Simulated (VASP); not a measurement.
# NaI (Fm-3m) in VASP: single point with PBE

Aim: the single point of NaI with PBE.

All numbers are computed with VASP 6.6.1; they aren't measurements. Logs are shortened: lines on timing, memory, paths and dates and some standing lists are left out, and cuts for length are marked.

**1. The cell of the first run**

The structure is cubic, space group Fm-3m (No. 225). The conventional cell has a = 6.528 Å, b = 6.528 Å, c = 6.528 Å, α = 90.00°, β = 90.00°, γ = 90.00°. Na (site symmetry m-3m) is surrounded by 6 I at 3.26 Å. I (site symmetry m-3m) is surrounded by 6 Na at 3.26 Å.

**2. Single point, PBE (relaxed cell)**

INCAR reads:

```
PREC = Accurate
ENCUT = 520
EDIFF = 1E-6
ISMEAR = 0
SIGMA = 0.01
LREAL = F
LASPH = T
NELM = 80
ALGO = Normal
ISIF = 2
LWAVE = F
LCHARG = F
GGA = PE
NBANDS = 14
LUSENCCL = F
```

KPOINTS reads:

```
regular mesh
0
Gamma
  4 4 4
```

POSCAR reads:

```
NaI
1.0
    0.0000000000      3.2640962164      3.2640962164
    3.2640962164      0.0000000000      3.2640962164
    3.2640962164      3.2640962164      0.0000000000
Na I
1 1
Direct
    0.0000000000      0.0000000000      0.0000000000
    0.5000000000      0.5000000000      0.5000000000
```

Potentials or basis: VASP PAW PBE potentials, release 64 (Na_pv, I).

Command:

```
> cat potpaw_PBE.64/Na_pv/POTCAR potpaw_PBE.64/I/POTCAR > POTCAR
> mpirun -np 1 vasp_std > vasp.out
```

OUTCAR:

```text
PREC = Accurate
   ENCUT = 520
   EDIFF = 1E-6
   ISMEAR = 0
   LREAL = F
   LASPH = T
   NELM = 80
   ISIF = 2
   GGA = PE

 ion  position               nearest neighbor table
   1  0.000  0.000  0.000-
   2  0.500  0.500  0.500-

  LATTYP: Found a face centered cubic cell.
 ALAT       =     6.5281924328

  Lattice vectors:

 A1 = (   0.0000000000,   3.2640962164,   3.2640962164)
 A2 = (   3.2640962164,   0.0000000000,   3.2640962164)
 A3 = (   3.2640962164,   3.2640962164,   0.0000000000)

Analysis of symmetry for initial positions (statically):
=====================================================================
 Subroutine PRICEL returns:
 Original cell was already a primitive cell.

 Routine SETGRP: Setting up the symmetry group for a
 face centered cubic supercell.

 Subroutine GETGRP returns: Found 48 space group operations
 (whereof 48 operations were pure point group operations)
 out of a pool of 48 trial point group operations.

The static configuration has the point symmetry O_h .

Analysis of symmetry for dynamics (positions and initial velocities):
=====================================================================
 Subroutine PRICEL returns:
 Original cell was already a primitive cell.

 Routine SETGRP: Setting up the symmetry group for a
 face centered cubic supercell.

 Subroutine GETGRP returns: Found 48 space group operations
 (whereof 48 operations were pure point group operations)
 out of a pool of 48 trial point group operations.

The dynamic configuration has the point symmetry O_h .

 Subroutine INISYM returns: Found 48 space group operations
 (whereof 48 operations are pure point group operations),
 and found     1 'primitive' translations

----------------------------------------------------------------------------------------

                                     Primitive cell

  volume of cell :      69.5535

  direct lattice vectors                    reciprocal lattice vectors
     0.000000000  3.264096216  3.264096216    -0.153181759  0.153181759  0.153181759
     3.264096216  0.000000000  3.264096216     0.153181759 -0.153181759  0.153181759
     3.264096216  3.264096216  0.000000000     0.153181759  0.153181759 -0.153181759

  length of vectors
     4.616129138  4.616129138  4.616129138     0.265318589  0.265318589  0.265318589

  position of ions in fractional coordinates (direct lattice)
     0.000000000  0.000000000  0.000000000
[... 71 lines left out ...]
   PSTRESS=    0.0 pullay stress
   NELECT =      14.0000    total number of electrons
   NUPDOWN=      -1.0000    fix difference up-down
   EMIN   =  10.00;   EMAX   =-10.00  energy-range for DOS
   EFERMI =   0.00;   METHOD = LEGACY
   ISMEAR =     0;   SIGMA  =   0.01  broadening in eV -4-tet -1-fermi 0-gaus
   EFERMI_NEDOS =   21; number of points for ismear=-14 and -15
   IALGO  =     38    algorithm
   IMIX   =      4    mixing-type and parameters
     AMIX     =   0.40;   BMIX     =  1.00
     AMIX_MAG =   1.60;   BMIX_MAG =  1.00
  volume/ion in A,a.u.               =      34.78       234.69
  Fermi-wavevector in a.u.,A,eV,Ry     =   0.959425  1.813051 12.524124  0.920497
  Thomas-Fermi vector in A             =   2.088620
   LORBIT       =      0    0 simple, 1 ext, 2 COOP (PROOUT), +10 PAW based schemes
   GGA     = PE    functional components
   LHFCALC =     F    Hartree Fock is set to
   AEXX    =    0.0000 exact exchange contribution
   IVDW    =     0    specifies the selected vdW correction
   LEPSILON=     F    determine dielectric tensor
   LRPA    =     F    only Hartree local field effects (RPA)
 non-spin polarized calculation
 Gauss-broadening in eV      SIGMA  =   0.01
  energy-cutoff  :      520.00
  volume of cell :       69.55
 maximum number of plane-waves:      1893
 NGX is ok and might be reduce to    36
   NGX = 17   NGY = 17   NGZ = 17

 number of electron      13.9999993 magnetization

 Free energy of the ion-electron system (eV)
  ---------------------------------------------------
  ext. energy  EPLUGINS =         0.00000000
  ---------------------------------------------------
  free energy    TOTEN  =        -5.38244407 eV

  energy without entropy =       -5.38244407  energy(sigma->0) =       -5.38244407

 E-fermi :   0.6799     XC(G=0):  -7.5999

 val. band max:        0.6368407870   @ k =   0.0000   0.0000   0.0000
 cond. band min:       4.2090124755   @ k =   0.0000   0.0000   0.0000
 fundamental gap:      3.5721716885
 Fermi energy:         0.6799444609

 k-point     1 :       0.0000    0.0000    0.0000
  band No.  band energies     occupation
      1     -21.8423      2.00000
      2     -21.8423      2.00000
      3     -21.8423      2.00000
      4     -10.3156      2.00000
      5       0.6368      2.00000
      6       0.6368      2.00000
      7       0.6368      2.00000
      8       4.2090      0.00000
      9       8.5626      0.00000
     10       8.5626      0.00000
     11       8.5626      0.00000
     12      10.3391      0.00000
     13      10.3391      0.00000
     14      11.0515      0.00000
[... 105 lines left out ...]
      1     -21.8448      2.00000
      2     -21.8448      2.00000
      3     -21.8439      2.00000
      4      -9.9459      2.00000
      5      -0.7057      2.00000
      6      -0.7057      2.00000
      7      -0.2524      2.00000
      8       6.3948      0.00000
      9       8.0833      0.00000
     10       8.0833      0.00000
     11       8.4801      0.00000
     12      12.4690      0.00000
     13      12.4691      0.00000
     14      13.1807      0.00000

------------------------ aborting loop because EDIFF is reached ----------------------------------------

  FORCE on cell =-STRESS in cart. coord.  units (eV):
  Direction    XX          YY          ZZ          XY          YZ          ZX
  --------------------------------------------------------------------------------------
  -------------------------------------------------------------------------------------
  Total        0.0280480      0.0280480      0.0280480     -0.0000000     -0.0000000      0.0000000
  in kB        0.6460912      0.6460912      0.6460912     -0.0000000     -0.0000000      0.0000000
  external PRESSURE =       0.6460912 kB  Pullay stress =       0.0000000 kB

 VOLUME and BASIS-vectors are now :
 -----------------------------------------------------------------------------
  energy-cutoff  :      520.00
  volume of cell :       69.55
      direct lattice vectors                 reciprocal lattice vectors
     0.000000000  3.264096216  3.264096216    -0.153181759  0.153181759  0.153181759
     3.264096216  0.000000000  3.264096216     0.153181759 -0.153181759  0.153181759
     3.264096216  3.264096216  0.000000000     0.153181759  0.153181759 -0.153181759

 POSITION                                       TOTAL-FORCE (eV/Angst)
 -----------------------------------------------------------------------------------
      0.00000      0.00000      0.00000         0.000000      0.000000     -0.000000
      3.26410      3.26410      3.26410         0.000000      0.000000      0.000000
 -----------------------------------------------------------------------------------
    total drift:                                0.000000      0.000000      0.000000

  FREE ENERGIE OF THE ION-ELECTRON SYSTEM (eV)
  ---------------------------------------------------
  free  energy   TOTEN  =        -5.3824440748 eV

  energy  without entropy=       -5.3824440748  energy(sigma->0) =       -5.38244407
```

stdout:

```text
[vt-gpu-oj-0:05976] opal_ifinit: socket() failed with errno=97
 Offloading initialized ...    1 GPUs detected
 POSCAR found type information on POSCAR NaI
 POSCAR found :  2 types and       2 ions
 scaLAPACK will be used selectively (only on CPU)
 LDA part: xc-table for (Slater+PW92), standard interpolation
 POSCAR, INCAR and KPOINTS ok, starting setup
 FFT: planning ... GRIDC
 FFT: planning ... GRID_SOFT
 FFT: planning ... GRID
 WAVECAR not read
 entering main loop
```

It took 14 s on 1 × NVIDIA H100 80GB with 1 thread of Intel Xeon Platinum 8481C at 2.70GHz (Sapphire Rapids), shared host; peak memory 1.2 GiB.

Results:

| Quantity | Value |
| --- | --- |
| Free energy | -5.3824 eV |
| Pressure | 0.1 GPa |
| Band gap on the k mesh | 3.57 eV, direct |

Levels at points of the mesh, in eV from the valence-band top:
```tsv
k point	band 5	band 6	band 7	band 8	band 9	band 10
(0.00, 0.00, 0.00)	0.00	0.00	0.00	3.57	7.93	7.93
(0.50, 0.00, 0.00)	-2.09	-0.27	-0.27	5.08	7.42	7.42
(0.50, 0.50, 0.00)	-1.82	-0.71	-0.71	4.47	5.60	9.71
```

Caveat: spin-orbit coupling is left out, which moves the levels of the heavy elements.
